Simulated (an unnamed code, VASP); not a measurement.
# Ti8O15 (V_O) in two plane-wave programs, part 2 of 2

One calculation is typed for both programs; each brings its own data sets. How far apart do they land? The cell is taken from a series of runs on this material, whose earlier steps may have relaxed, scaled, displaced or heated it; both programs get it as it stands.

VASP 6.6.1 and the unnamed code.

So far: The starting structure; VASP: single point, HSE06.

### Step 3. The unnamed code: single point, HSE06

Level of this step: the unnamed code beside VASP: Kohn-Sham DFT, plane waves, HSE06 (unnamed code).

The unnamed code runs on its default PAW (the set named soft_2) files.

The same cell, functional and mesh now go to the unnamed code.

Contents of input.yaml:

```yaml
crystal:
  checkpoint: "../qp2.relax.run"
  host: checkpoint
total_charge: 2
basis:
  ecutwfc: 420
  xc_grid: 2
hamiltonian:
  xc: hse06
kpoints:
  mp_grid: { grid: [1, 1, 1] }
scf:
  occupations: { method: fixed }
  max_iter: 60
output:
  forces: true
  charged_corrections:
    epsilon: [6.85, 6.85, 6.28]
    static_epsilon: [61.3, 61.3, 29.32]
    defect_position: [0.603241, 0.603241, 0.412964]
  eigenvalues: true
  eigenstates: { localisation: true }
  populations: true
checkpoint:
  read: "../qp2.relax.run"
  write: "../qp2.hyb.run"
  compress: false
  write_wavefunctions: false
  write_every: 100000
```

Command:

```console
$ dft run input.yaml --threads 4 --pin off --max-ram 9420MiB --backend cpu --events-out ev --progress --plain --runs-dir out
```

Numbers of over 12 decimals in the logs are rounded to 6 here.

The program printed:

```text
Warning: checkpoint.read: hamiltonian.xc differs: saved pbe, current hse06; the SCF iterates under this deck's functional from the saved state
crystal.checkpoint: the structure is that of <dir>, a `relax` run, at its step 10: its result, under pbe at a charge of 2 e; 23 atoms read, 0 with a starting moment; this deck's functional is hse06; crystal.structure_sha256 for this input is
exact exchange: scf.exx.singularity resolves to wigner_seitz, which cuts the screened interaction at the faces of the exchange supercell's Wigner-Seitz cell, so that each pair interacts once, at the shortest of its separations (the periodic images that this leaves out come, for a point-like exchange hole, to about 0.238 eV on a filled level). The cut falls within the interaction's reach, and what an exchange supercel [...]
Engine: dft, aarch64-unknown-linux-gnu
Pseudopotentials: kind: paw
Pseudopotential: Ti, paw, valence charge 12, recommended cutoff 420 eV (normal), Ti.paw
Pseudopotential: O, paw, valence charge 6, recommended cutoff 420 eV (normal), O.paw
Functional definition: HSE06
  parameter a = 0.25
  parameter omega = 0.11/bohr
  exchange = pbe_x - a*pbe_x_sr(omega) + a*exact_x_sr(omega)
  correlation = pbe_c
davidson cushion auto → on  (no smearing: the cushion is to keep the highest requested band from converging to the state above it; pin scf.eigensolver.cushion to override)
Crystal: 23 atoms, lattice volume = 279.953 Å³
Basis set: ecut = 420 eV, 5473 PW (Γ), exchange–correlation on 108×108×80 points (8 copies of the dense FFT grid, shifted against one another)
Bands: 115, of which v1, the nominal top of the filled ones, is band 92 counted from 1 (91 counted from 0)
Symmetry: 1 space group operations
Space group: P1 (ITA 1), of the structure as read, at distance tolerance 6.5e-5 Å
k-points: 1
Non-local potential: Ti, projectors of the file, l = 0: 3, l = 1: 2, l = 2: 3, l = 3: 1
Non-local potential: O, projectors of the file, l = 0: 2, l = 1: 2, l = 2: 1
PAW form: soft (Blöchl's): semilocal exchange-correlation on the pseudo side does not see the compensation charge
PAW frozen core: Ti, regenerated for the run's functional, and the local potential with it (the file was generated under x = pbe(κ = 0.804, μ = 0.219515), c = pbe(β = 0.066725))
PAW frozen core: O, regenerated for the run's functional, and the local potential with it (the file was generated under x = pbe(κ = 0.804, μ = 0.219515), c = pbe(β = 0.066725))
PAW one-centre angular grid: Ti, 590 points (default); XC on 64 Gauss nodes
PAW one-centre angular grid: O, 110 points (default); XC on 96 Gauss nodes
Initial density: read from a saved state, or passed on in memory by an earlier SCF of this step, an earlier step, the calling program or the single point that the run made first
Initial wavefunctions: pseudopotential atomic-orbital guess
Functional: x = pbe(κ = 0.804, μ = 0.219515), c = pbe(β = 0.066725), warm-up for x = pbe(κ = 0.804, μ = 0.219515) + 0.25 (exact − pbe) at short range (hse, ω = 0.207870 Å⁻¹), c = pbe(β = 0.066725); HSE06 as pw.x's `hse` composes it (authors' and Libxc's form: `xc: wpbeh`)
iter 1 solved again at ethr=2.55e-6 eV; its pass at ethr=1.00e-1 eV (dr2=4.70e-3 eV) is discarded
SCF iter   1: F=—  HF=-28559.487076 eV  |F-HF|=—  |Δ(HF+E_count)|=         —  Δρ=3.92e-4  dr2=2.80e-4  ethr=2.55e-6  ⟨swp⟩=8.0  Hψ=969  notcnv=0
preconditioner: auto → none  [insulator: Δε(μ)=2.934 eV  Ē_g=9.663 eV  n_scr=72 (ndim 8)  ℏωp=24.3 eV  f_vac=0.135]
SCF iter   2: F=-28559.486739 eV  HF=-28559.487011 eV  |F-HF|=2.72e-4  |Δ(HF+E_count)|=   6.51e-5  Δρ=3.08e-4  dr2=3.02e-4  ethr=1.52e-7  ⟨swp⟩=4.0  Hψ=372  notcnv=0
SCF 1 stopped early in 2 iterations: F = -28559.486739 eV  dr2 = 3.02e-4
  greatest PAW one-centre occupation: 0.999 electrons in one spin orbital (limit 2), on the Ti atom at site 1 (counted from 0), in its partial waves of l = 0
Initial density: handed on by an earlier stage of this run
[...]
SCF iter   6: F=—  HF=-28553.483686 eV  |F-HF|=—  |Δ(HF+E_count)|=   1.86e-3  Δρ=7.36e-4  dr2=7.20e-4  ethr=1.64e-6  ⟨swp⟩=4.0  Hψ=325  notcnv=0
SCF iter   7: F=—  HF=-28553.483484 eV  |F-HF|=—  |Δ(HF+E_count)|=   2.02e-4  Δρ=3.07e-4  dr2=1.65e-4  ethr=3.78e-7  ⟨swp⟩=3.0  Hψ=257  notcnv=0
iter 8 solved again at ethr=2.62e-9 eV; its pass at ethr=7.63e-8 eV (dr2=4.81e-6 eV) is discarded
SCF iter   8: F=-28553.483446 eV  HF=-28553.483450 eV  |F-HF|=4.25e-6  |Δ(HF+E_count)|=   3.35e-5  Δρ=4.63e-5  dr2=2.94e-5  ethr=2.62e-9  ⟨swp⟩=3.0  Hψ=566  notcnv=0
SCF 2 stopped early in 8 iterations: F = -28553.483446 eV  dr2 = 2.94e-5
  Residual-converged pass: ⟨swp⟩=3.0  Hψ=322  notcnv=0  max |occ|·‖R‖ = 5.3e-6 eV (tolerance 6.7e-6 eV)  dr2=2.95e-5  dr2_onsite=4.64e-7  max |Δocc| = 0.0e0
hybrid outer 1: dexx = +2.103e-1 eV, tail = 3.95e-4 eV
Exchange kernel: α = 0.2500, screened, ω = 0.2079 Å⁻¹, Wigner–Seitz truncation, v(0) = 641.3017 eV·Å³, q-mesh 1×1×1, nearest image of the exchange supercell L = 5.54 Å, pair-density grid 36×36×25, without the augmentation charges, whose exchange is taken in its separable form (sized by the pseudopotential files, 48×48×36 at the most)
Frozen-core exchange: fock
SCF iter   1: F=—  HF=-28553.480538 eV  |F-HF|=—  |Δ(HF+E_count)|=         —  Δρ=3.13e-4  dr2=3.08e-4  ethr=1.07e-6  ⟨swp⟩=4.0  Hψ=294  notcnv=0
[...]
SCF iter   8: F=—  HF=-28553.480488 eV  |F-HF|=—  |Δ(HF+E_count)|=   1.55e-7  Δρ=2.87e-6  dr2=2.17e-8  ethr=5.03e-12 (applied; sched 2.16e-12)  ⟨swp⟩=7.0  Hψ=410  notcnv=0
SCF iter   9: F=-28553.480488 eV  HF=-28553.480488 eV  |F-HF|=5.31e-9  |Δ(HF+E_count)|=   1.23e-8  Δρ=1.66e-6  dr2=6.07e-9  ethr=4.34e-12 (applied; sched 2.16e-12)  ⟨swp⟩=4.0  Hψ=354  notcnv=0  defer=23
SCF 3 converged in 9 iterations: F = -28553.480488 eV  dr2 = 6.07e-9
  Residual-converged pass: ⟨swp⟩=2.0  Hψ=230  notcnv=0  max |occ|·‖R‖ = 5.7e-7 eV (tolerance 1.5e-6 eV)  dr2=6.06e-9  dr2_onsite=5.16e-10  max |Δocc| = 0.0e0
hybrid outer 2: dexx = +3.558e-5 eV, tail = 1.01e-7 eV, Δε = 1.18e-2 eV (about 1.97e-4 eV left of the loop's levels), ΔF = 2.63e-2 eV/Å (tail 1.76e-3)
Exchange kernel: α = 0.2500, screened, ω = 0.2079 Å⁻¹, Wigner–Seitz truncation, v(0) = 641.3017 eV·Å³, q-mesh 1×1×1, nearest image of the exchange supercell L = 5.54 Å, pair-density grid 36×36×25, without the augmentation charges, whose exchange is taken in its separable form (sized by the pseudopotential files, 48×48×36 at the most)
Frozen-core exchange: fock
SCF iter   1: F=—  HF=-28553.480489 eV  |F-HF|=—  |Δ(HF+E_count)|=         —  Δρ=4.56e-6  dr2=6.89e-8  ethr=2.75e-10  ⟨swp⟩=7.0  Hψ=330  notcnv=0
preconditioner: auto → none  [insulator: Δε(μ)=4.560 eV  Ē_g=11.902 eV  n_scr=72 (ndim 8)  ℏωp=24.3 eV  f_vac=0.137]
SCF iter   2: F=—  HF=-28553.480489 eV  |F-HF|=—  |Δ(HF+E_count)|=   5.82e-9  Δρ=3.47e-6  dr2=2.41e-8  ethr=3.67e-11  ⟨swp⟩=7.0  Hψ=383  notcnv=0
SCF iter   3: F=-28553.480489 eV  HF=-28553.480489 eV  |F-HF|=9.97e-10  |Δ(HF+E_count)|=   2.54e-9  Δρ=1.27e-6  dr2=1.32e-9  ethr=1.23e-11  ⟨swp⟩=8.0  Hψ=324  notcnv=0
SCF 4 converged in 3 iterations: F = -28553.480489 eV  dr2 = 1.32e-9
  Residual-converged pass: ⟨swp⟩=3.0  Hψ=241  notcnv=0  max |occ|·‖R‖ = 1.4e-6 eV (tolerance 1.5e-6 eV)  dr2=1.26e-9  dr2_onsite=4.86e-10  max |Δocc| = 0.0e0
hybrid outer 3: dexx = +1.303e-8 eV, tail = 3.65e-9 eV, Δε = 1.36e-4 eV (about 2.79e-5 eV left of the loop's levels), ΔF = 3.08e-4 eV/Å (tail 1.23e-4)
hybrid SCF converged: 3 outer / 20 inner (+2 warm-up), last move |dexx| = 1.30e-8 eV, tail = 3.65e-9 eV
Stability not checked: this state was not tested for a lower state beside it, because the functional holds exact exchange (a hybrid, or Hartree-Fock), whose exchange loop this test does not read (fock_operator; see scf.lower_state_search)
Free energy (F): -28553.480489 eV
Frozen-core exchange: fock
Harris-Foulkes:  -28553.480489 eV  (|F-HF|=9.97e-10)
Internal energy: -28553.480489 eV  (E = F + TS)
E sigma→0 (E₀):  -28553.480489 eV
Fermi energy:    5.546688 eV
--- Per-component energies (eV) ---
  E_band       = -2391.645645
  E_kinetic    = 4779.718340
  E_local      = -14535.211399  (includes V_loc(G=0)·N_el)
  E_nonlocal   = 692.366599
  E_hartree    = 5644.475901
  E_xc         = -1509.187755
  E_vxc        = -1892.890434  (∫ρ·V_xc dr)
  E_exx        = -603.265186  (= α·E_x^exact, valence–valence)
  E_paw        = -10477.017850  (= ΣΔE_a)
  E_vpaw       = -1518.089168  (= ΣTr[D̂ρ^β])
  E_aug_tail   = 0.037409  (compensation charges beyond the density's cutoff)
  E_ewald      = -12543.621153
  E_core_change = -1.775402  (= ΣΔE_core)
  E_smearing   = -0.000000  (= −TS)
  E_closure    = 0.000007  (closes the sum)
  E_deformation_potential = 32.994031  (in the stress; not in F)
  Σ components = -28553.480489   (vs F -28553.480489, Δ=0.00e0)
--- Forces (eV/Å), atoms counted from 1 ---
  atom   1  Ti    -0.02526233     0.04490849     0.08500807
  atom   2  Ti    -0.00859233    -0.17934611     0.00426147
  atom   3  O     -0.02804816     0.04674120    -0.20536093
  atom   4  O     -0.17411026     0.02255501    -0.29060904
  atom   5  O      0.17478995    -0.01311789     0.29687852
  atom   6  O      0.08771212     0.10642589     0.38524471
  atom   7  Ti     0.05848932     0.04335439    -0.13311862
  atom   8  Ti     0.00491240     0.15297014     0.08164097
  atom   9  O     -0.11593674     0.02908491    -0.26684413
  atom  10  O      0.00994647     0.09933329    -0.09193291
  atom  11  O      0.06816220    -0.26986836     0.29095552
  atom  12  O     -0.06413627     0.22071414     0.10933586
  atom  13  Ti    -0.01904040    -0.02129436     0.03995663
  atom  14  Ti    -0.00160614     0.07762475    -0.13090240
  atom  15  O      0.01282226     0.20831026    -0.17690825
  atom  16  O     -0.19183589    -0.02626196    -0.28054723
  atom  17  O      0.21750042    -0.09272985     0.26669712
  atom  18  O      0.18995118    -0.18094843     0.35449759
  atom  19  Ti     0.04768154     0.16142986    -0.32796473
  atom  20  Ti    -0.06401283    -0.19706519     0.10363418
  atom  21  O     -0.14139762     0.16502407    -0.37691680
  atom  22  O      0.01565166    -0.14986076     0.06422357
  atom  23  O     -0.05362334    -0.24797465     0.19877442
  max |Σ_I F_I| component: 1.72e-5 eV/Å
--- Charged-cell corrections in eV (Makov–Payne, q = +2.000 e, ε = [6.850, 6.850, 6.280] of the electrons, [61.300, 61.300, 29.320] with the ions) ---
  F (periodic)     = -28553.480489  (uncorrected; the corrections below are reported, never added to it)
  E_corr1          = +1.852114  (monopole, q²α_M/2ε̄L, of the cell on which ε is isotropic)
  F Makov-Payne    = n/a  (the rows are of the electrons' constant alone; dft place-levels tells what screens the charge)
  no potential alignment in this run, which stands beside a crystal: run the host's input off dft write-host-input, and read the two finished runs by dft place-levels (neither reads a slab, a wire or a sheet, whose cell leaves a vacuum)
--- Band table (eV) ---
  k-point 0: bands = [... 88 lower, 5.1284, 5.1952, 5.3081, 5.5467, 10.1061, 10.1356, 10.2382, 10.3437, ... 19 higher]
--- Löwdin populations: 23 sites ---
  site symbol       q [e]
     0     Ti     10.4106
     1     Ti     10.4088
     2      O      6.6799
     3      O      6.6923
     4      O      6.6782
     5      O      6.6746
     6     Ti     10.3841
     7     Ti     10.4271
     8      O      6.6879
     9      O      6.6230
    10      O      6.6705
    11      O      6.6972
    12     Ti     10.3934
    13     Ti     10.3855
    14      O      6.6786
    15      O      6.6386
    16      O      6.6612
    17      O      6.6686
    18     Ti     10.4252
    19     Ti     10.4094
    20      O      6.6525
    21      O      6.7006
    22      O      6.6930
  spilling = 0.003582 (of n_electrons = 184.000000)
```

It took 17 s on 4 threads of Arm Neoverse V1, shared host; peak memory 0.62 GiB.

### Step 4. Side by side

Known differences besides the potentials themselves: exact exchange at q = 0 is treated differently, which shows on coarse meshes; VASP keeps PBE cores, the unnamed code makes them for the functional; fixed occupations in the unnamed code, narrow Gaussian smearing in VASP; the cutoff is 420 eV in the unnamed code and 520 eV in VASP (PREC = Accurate, projectors in real space); VASP takes a coarser grid for exact exchange (PRECFOCK = Fast). Total energies have different zeros and are not compared.

Both answers:

```tsv
quantity	unnamed code	VASP	difference
gap on the k mesh (eV)	4.559	4.607	-0.047
```

Forces on 7 of the 23 atoms, those with the largest forces and the largest differences (eV/Å; atoms numbered as in POSCAR):

```tsv
atom	unnamed code x, y, z	VASP x, y, z
Ti7	0.048, 0.161, -0.328	0.025, 0.135, -0.292
O11	0.175, -0.013, 0.297	0.158, -0.023, 0.258
O12	0.088, 0.106, 0.385	0.090, 0.090, 0.327
O15	0.068, -0.270, 0.291	0.063, -0.193, 0.273
O19	0.218, -0.093, 0.267	0.196, -0.079, 0.240
O20	0.190, -0.181, 0.354	0.151, -0.159, 0.308
O21	-0.141, 0.165, -0.377	-0.115, 0.148, -0.321
```

The forces differ by 27 meV/Å r.m.s., which is 18.5 % of the r.m.s. force of 0.145 eV/Å (both taken over all components). A gap on the mesh is an upper bound, since the band edges may lie between its points. The cell carries a charge of +2 e against a uniform background, so its pressure also hangs on how the neutralising background is counted, and in a defect's cell a gap may be the spacing between its levels.

### Step 5. Outcome

```yaml
r_m_s_force_difference_single_point_hse06: 27 meV/Å
difference_in_gap_on_the_k_mesh_single_point_hse06: -0.047 eV
```

In words: The r.m.s. force difference is 27 meV/Å (single point, HSE06), beyond the 12 meV/Å picked in this series as the mark of a large difference. What causes the difference of the single point, HSE06 pair stays open here. How closely two codes agree says nothing of how well the functional describes the real material.

[Lines on the potential files, build, host, timing and source positions are cut from VASP's logs without a mark.]

[Logs are printed without paths, hosts, clocks, repeated set-up lines and the standing remarks that a program may print on its own settings, such as how far it seeks lower states.]

[Hosts, paths, dates, database ids (printed as entryN), source tags and the programs' standing remarks are cut or masked in the printed files.]

[VASP runs that did not converge can be left out without a line of their own.]
